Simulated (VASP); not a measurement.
# LaGaO3 (R-3c) in VASP: single point with r2SCAN

Aim: the single point of LaGaO3 with r2SCAN.

Program: VASP 6.6.1. These are calculated values, not measurements. Logs are shortened: lines on timing, memory, paths and dates and some standing lists are left out, and cuts for length are marked.

## 1. The cell of the first run

The structure is trigonal, space group R-3c (No. 167). Conventional cell: a = 5.543 Å, b = 5.543 Å, c = 13.433 Å, α = 90.00°, β = 90.00°, γ = 120.00°. La (site symmetry 32) has 12 O at 2.47 to 3.08 Å and 8 Ga at 3.36 to 3.39 Å within 3.4 Å. Within 2.6 Å of Ga (site symmetry -3) lie 6 O at 1.98 Å. Within 2.6 Å of O (site symmetry 2) lie 2 Ga at 1.98 Å and 1 La at 2.47 Å.

## 2. Single point, r2SCAN

Contents of POSCAR:

```
LaGaO3
1.0
    2.7714500000      1.6000974035      4.4776000000
   -2.7714500000      1.6000974035      4.4776000000
    0.0000000000     -3.2001948071      4.4776000000
La Ga O
2 2 6
Direct
    0.2500000000      0.2500000000      0.2500000000
    0.7500000000      0.7500000000      0.7500000000
    0.0000000000      0.0000000000      0.0000000000
    0.5000000000      0.5000000000      0.5000000000
    0.8048000000      0.6952000000      0.2500000000
    0.2500000000      0.8048000000      0.6952000000
    0.6952000000      0.2500000000      0.8048000000
    0.1952000000      0.3048000000      0.7500000000
    0.7500000000      0.1952000000      0.3048000000
    0.3048000000      0.7500000000      0.1952000000
```

Contents of INCAR.step1:

```
ALGO = Normal ; EDIFF = 1E-4
ENCUT = 520 ; GGA = PE
ISMEAR = 0 ; LASPH = True
LCHARG = False ; LREAL = False
LUSENCCL = False ; LWAVE = True
NBANDS = 53 ; NELM = 80
PREC = Accurate ; SIGMA = 0.01
```

Contents of INCAR.step2:

```
ALGO = Normal ; EDIFF = 1E-6
ENCUT = 520 ; ISIF = 2
ISMEAR = 0 ; ISTART = 1
LASPH = True ; LCHARG = False
LMIXTAU = True ; LREAL = False
LUSENCCL = False ; LWAVE = False
METAGGA = R2SCAN ; NBANDS = 53
NELM = 80 ; PREC = Accurate
SIGMA = 0.01
```

Contents of KPOINTS:

```
k-points
0
Gamma
  4 4 4
```

Potentials or basis: VASP PAW PBE potentials, release 64 (La, Ga_d, O).

Run with:

```
$ cat potpaw_PBE.64/La/POTCAR potpaw_PBE.64/Ga_d/POTCAR potpaw_PBE.64/O/POTCAR > POTCAR
$ cp INCAR.step1 INCAR
$ mpirun -np 1 vasp_std > vasp.out
$ cp INCAR.step2 INCAR
$ mpirun -np 1 vasp_std > vasp.out
```

OUTCAR:

```text
EDIFF = 1E-6
   ENCUT = 520
   ISIF = 2
   ISMEAR = 0
   ISTART = 1
   LASPH = True
   LREAL = False
   METAGGA = R2SCAN
   NELM = 80
   PREC = Accurate

 ion  position               nearest neighbor table
   1  0.250  0.250  0.250-   6 2.47   7 2.47   5 2.47  10 2.77   9 2.77  10 2.77   9 2.77   8 2.77
                             8 2.77
   2  0.750  0.750  0.750-   9 2.47  10 2.47   8 2.47   6 2.77   7 2.77   7 2.77   6 2.77   5 2.77
                             5 2.77
   3  0.000  0.000  0.000-   5 1.98   8 1.98   6 1.98   9 1.98   7 1.98  10 1.98
   4  0.500  0.500  0.500-   5 1.98   8 1.98   7 1.98  10 1.98   9 1.98   6 1.98
   5  0.805  0.695  0.250-   3 1.98   4 1.98   1 2.47   2 2.77   2 2.77
   6  0.250  0.805  0.695-   3 1.98   4 1.98   1 2.47   2 2.77   2 2.77
   7  0.695  0.250  0.805-   4 1.98   3 1.98   1 2.47   2 2.77   2 2.77
   8  0.195  0.305  0.750-   3 1.98   4 1.98   2 2.47   1 2.77   1 2.77
   9  0.750  0.195  0.305-   3 1.98   4 1.98   2 2.47   1 2.77   1 2.77
  10  0.305  0.750  0.195-   4 1.98   3 1.98   2 2.47   1 2.77   1 2.77

  LATTYP: Found a trigonal (rhomboedric) cell.
 ALAT       =     5.5036486591
 COS(alpha) =     0.4928426920

  Lattice vectors:

 A1 = (   2.7714500000,   1.6000974035,   4.4776000000)
 A2 = (  -2.7714500000,   1.6000974035,   4.4776000000)
 A3 = (   0.0000000000,  -3.2001948071,   4.4776000000)

Analysis of symmetry for initial positions (statically):
=====================================================================
 Subroutine PRICEL returns:
 Original cell was already a primitive cell.

 Routine SETGRP: Setting up the symmetry group for a
 trigonal (rhombohedral) supercell.

 Subroutine GETGRP returns: Found 12 space group operations
 (whereof  6 operations were pure point group operations)
 out of a pool of 12 trial point group operations.

The static configuration has the point symmetry S_6 .
 The point group associated with its full space group is D_3d.

Analysis of symmetry for dynamics (positions and initial velocities):
=====================================================================
 Subroutine PRICEL returns:
 Original cell was already a primitive cell.

 Routine SETGRP: Setting up the symmetry group for a
 trigonal (rhombohedral) supercell.

 Subroutine GETGRP returns: Found 12 space group operations
 (whereof  6 operations were pure point group operations)
 out of a pool of 12 trial point group operations.

The dynamic configuration has the point symmetry S_6 .
 The point group associated with its full space group is D_3d.

 Subroutine INISYM returns: Found 12 space group operations
 (whereof  6 operations are pure point group operations),
 and found     1 'primitive' translations

----------------------------------------------------------------------------------------

                                     Primitive cell

  volume of cell :     119.1379

  direct lattice vectors                    reciprocal lattice vectors
     2.771450000  1.600097403  4.477600000     0.180410976  0.104160326  0.074444643
    -2.771450000  1.600097403  4.477600000    -0.180410976  0.104160326  0.074444643
     0.000000000 -3.200194807  4.477600000     0.000000000 -0.208320651  0.074444643

  length of vectors
     5.503648659  5.503648659  5.503648659     0.221222735  0.221222735  0.221222735

  position of ions in fractional coordinates (direct lattice)
     0.250000000  0.250000000  0.250000000
     0.750000000  0.750000000  0.750000000
     0.000000000  0.000000000  0.000000000
     0.500000000  0.500000000  0.500000000
     0.804800000  0.695200000  0.250000000
     0.250000000  0.804800000  0.695200000
     0.695200000  0.250000000  0.804800000
     0.195200000  0.304800000  0.750000000
     0.750000000  0.195200000  0.304800000
     0.304800000  0.750000000  0.195200000

  ion indices of the primitive-cell ions
   primitive index   ion index
                 1           1
                 2           2
                 3           3
                 4           4
                 5           5
                 6           6
                 7           7
                 8           8
                 9           9
                10          10

----------------------------------------------------------------------------------------

 KPOINTS: k-points

Automatic generation of k-mesh.
 Grid dimensions read from file:
 generate k-points for:    4    4    4

 Generating k-lattice:

  Cartesian coordinates                     Fractional coordinates (reciprocal lattice)
     0.045102744  0.026040081  0.018611161     0.250000000  0.000000000  0.000000000
    -0.045102744  0.026040081  0.018611161     0.000000000  0.250000000  0.000000000
     0.000000000 -0.052080163  0.018611161    -0.000000000 -0.000000000  0.250000000

  Length of vectors
     0.055305684  0.055305684  0.055305684

  Shift w.r.t. Gamma in fractional coordinates (k-lattice)
     0.000000000  0.000000000  0.000000000

 Subroutine IBZKPT returns following result:
 ===========================================

 Found     13 irreducible k-points:

 Following reciprocal coordinates:
            Coordinates               Weight
  0.000000  0.000000  0.000000      1.000000
  0.250000  0.000000  0.000000      6.000000
  0.500000  0.000000  0.000000      3.000000
  0.250000  0.250000  0.000000      6.000000
  0.500000  0.250000  0.000000     12.000000
 -0.250000  0.250000  0.000000      6.000000
  0.500000  0.500000  0.000000      3.000000
  0.250000  0.250000  0.250000      2.000000
  0.500000  0.250000  0.250000      6.000000
 -0.250000  0.250000  0.250000      6.000000
  0.500000  0.500000  0.250000      6.000000
 -0.250000  0.500000  0.250000      6.000000
  0.500000  0.500000  0.500000      1.000000
   k-points           NKPTS =     13   k-points in BZ     NKDIM =     13   number of bands    NBANDS=     53
   number of dos      NEDOS =    301   number of ions     NIONS =     10
   total plane-waves  NPLWV =  74088
   dimension x,y,z NGX =    42 NGY =   42 NGZ =   42
   dimension x,y,z NGXF=    84 NGYF=   84 NGZF=   84
   ions per type =               2   2   6
   NGX,Y,Z   is equivalent  to a cutoff of  12.69, 12.69, 12.69 a.u.
   NGXF,Y,Z  is equivalent  to a cutoff of  25.37, 25.37, 25.37 a.u.
 SYSTEM =  unknown system
   PREC   = accura    normal or accurate (medium, high low for compatibility)
   ISTART =      1    job   : 0-new  1-cont  2-samecut
   ICHARG =      0    charge: 1-file 2-atom 10-const
   ISPIN  =      1    spin polarized calculation?
   LNONCOLLINEAR =      F non collinear calculations
   LSORBIT =      F    spin-orbit coupling
   LASPH  =      T    aspherical Exc in radial PAW
   ENCUT  =  520.0 eV  38.22 Ry    6.18 a.u.  10.23 10.23 10.23*2*pi/ulx,y,z
   NELM   =     80;   NELMIN=  2; NELMDL=  0     # of ELM steps
   EDIFF  = 0.1E-05   stopping-criterion for ELM
   LREAL  =      F    real-space projection
   EDIFFG = 0.1E-04   stopping-criterion for IOM
   NSW    =      0    number of steps for IOM
   IBRION =     -1    ionic relax: 0-MD 1-quasi-New 2-CG
   NFREE  =      0    steps in history (QN), initial steepest desc. (CG)
   ISIF   =      2    stress and relaxation
   ISYM   =      2    0-nonsym 1-usesym 2-fastsym
   POTIM  = 0.5000    time-step for ionic-motion
   TEBEG  =    0.0;   TEEND  =   0.0 temperature during run
   PSTRESS=    0.0 pullay stress
   NELECT =      84.0000    total number of electrons
   NUPDOWN=      -1.0000    fix difference up-down
   EMIN   =  10.00;   EMAX   =-10.00  energy-range for DOS
   EFERMI =   0.00;   METHOD = LEGACY
   ISMEAR =     0;   SIGMA  =   0.01  broadening in eV -4-tet -1-fermi 0-gaus
   EFERMI_NEDOS =   21; number of points for ismear=-14 and -15
   IALGO  =     38    algorithm
   IMIX   =      4    mixing-type and parameters
     AMIX     =   0.40;   BMIX     =  1.00
     AMIX_MAG =   1.60;   BMIX_MAG =  1.00
  volume/ion in A,a.u.               =      11.91        80.40
  Fermi-wavevector in a.u.,A,eV,Ry     =   1.457084  2.753489 28.886445  2.123094
  Thomas-Fermi vector in A             =   2.573927
   LORBIT       =      0    0 simple, 1 ext, 2 COOP (PROOUT), +10 PAW based schemes
   METAGGA = R2SCAN    functional components
   LHFCALC =     F    Hartree Fock is set to
   AEXX    =    0.0000 exact exchange contribution
   IVDW    =     0    specifies the selected vdW correction
   LEPSILON=     F    determine dielectric tensor
   LRPA    =     F    only Hartree local field effects (RPA)
 non-spin polarized calculation
 Gauss-broadening in eV      SIGMA  =   0.01
  energy-cutoff  :      520.00
  volume of cell :      119.14
 maximum number of plane-waves:      3234
 NGX is ok and might be reduce to    42
   NGX = 21   NGY = 21   NGZ = 21

 number of electron      84.0000023 magnetization

 Free energy of the ion-electron system (eV)
  ---------------------------------------------------
  ext. energy  EPLUGINS =         0.00000000
  ---------------------------------------------------
  free energy    TOTEN  =      -148.06112686 eV

  energy without entropy =     -148.06112686  energy(sigma->0) =     -148.06112686

 E-fermi :   6.4035     XC(G=0): -12.5187

 val. band max:        6.3547714854   @ k =   0.5000   0.5000   0.0000
 cond. band min:      10.7159677721   @ k =   0.0000   0.0000   0.0000
 fundamental gap:      4.3611962867
 Fermi energy:         6.4035027160

 k-point     1 :       0.0000    0.0000    0.0000
  band No.  band energies     occupation
      1     -24.8549      2.00000
      2     -24.6776      2.00000
      3     -12.3054      2.00000
      4     -11.3064      2.00000
      5     -11.3064      2.00000
      6     -11.3011      2.00000
[... 45 lines left out ...]
     52      11.8889      0.00000
     53      11.9522      0.00000
[... 670 lines left out ...]
     52      11.8040      0.00000
     53      11.8040      0.00000

------------------------ aborting loop because EDIFF is reached ----------------------------------------

  FORCE on cell =-STRESS in cart. coord.  units (eV):
  Direction    XX          YY          ZZ          XY          YZ          ZX
  --------------------------------------------------------------------------------------
  -------------------------------------------------------------------------------------
  Total       -1.4667732     -1.4667732     -1.4435555      0.0000000      0.0000000      0.0000000
  in kB      -19.7252958    -19.7252958    -19.4130630      0.0000000      0.0000000      0.0000000
  external PRESSURE =     -19.6212182 kB  Pullay stress =       0.0000000 kB

 VOLUME and BASIS-vectors are now :
 -----------------------------------------------------------------------------
  energy-cutoff  :      520.00
  volume of cell :      119.14
      direct lattice vectors                 reciprocal lattice vectors
     2.771450000  1.600097403  4.477600000     0.180410976  0.104160326  0.074444643
    -2.771450000  1.600097403  4.477600000    -0.180410976  0.104160326  0.074444643
     0.000000000 -3.200194807  4.477600000     0.000000000 -0.208320651  0.074444643

 POSITION                                       TOTAL-FORCE (eV/Angst)
 -----------------------------------------------------------------------------------
      0.00000     -0.00000      3.35820        -0.000000     -0.000000      0.000000
      0.00000     -0.00000     10.07460        -0.000000     -0.000000     -0.000000
      0.00000      0.00000      0.00000        -0.000000     -0.000000      0.000000
      0.00000     -0.00000      6.71640        -0.000000     -0.000000      0.000000
      0.30375      1.60010      7.83580         0.183139     -0.000000      0.000000
     -1.53760     -0.53699      7.83580        -0.091570      0.158603      0.000000
      1.23385     -1.06310      7.83580        -0.091570     -0.158603      0.000000
     -0.30375     -1.60010      5.59700        -0.183139     -0.000000      0.000000
      1.53760      0.53699      5.59700         0.091570     -0.158603     -0.000000
     -1.23385      1.06310      5.59700         0.091570      0.158603      0.000000
 -----------------------------------------------------------------------------------
    total drift:                                0.000000     -0.000000      0.000000

  FREE ENERGIE OF THE ION-ELECTRON SYSTEM (eV)
  ---------------------------------------------------
  free  energy   TOTEN  =      -148.0611268630 eV

  energy  without entropy=     -148.0611268630  energy(sigma->0) =     -148.06112686
```

Wall time 3.2 min (1 × NVIDIA H100 80GB with 1 thread of AMD EPYC 7R13 (Zen 3), shared host); peak memory 1.3 GiB.

What came out:

```
Free energy            : -148.0611 eV
Pressure               : -2.0 GPa
Largest force          : 0.183 eV/Å
Band gap on the k mesh : 4.36 eV (least direct gap 4.51 eV)
```

Forces in eV/Å, atoms in the order of the input:
```
La   0.000  0.000  0.000
La   0.000  0.000  0.000
Ga   0.000  0.000  0.000
Ga   0.000  0.000  0.000
O    0.183  0.000  0.000
O   -0.092  0.159  0.000
O   -0.092 -0.159  0.000
O   -0.183  0.000  0.000
O    0.092 -0.159  0.000
O    0.092  0.159  0.000
```

Caveat: the PAW data sets were made with another functional, which shifts forces and pressure a little; spin-orbit coupling is left out, which moves the levels of the heavy elements. r2SCAN opens gaps a little over a GGA but as a rule still falls short of measured ones.
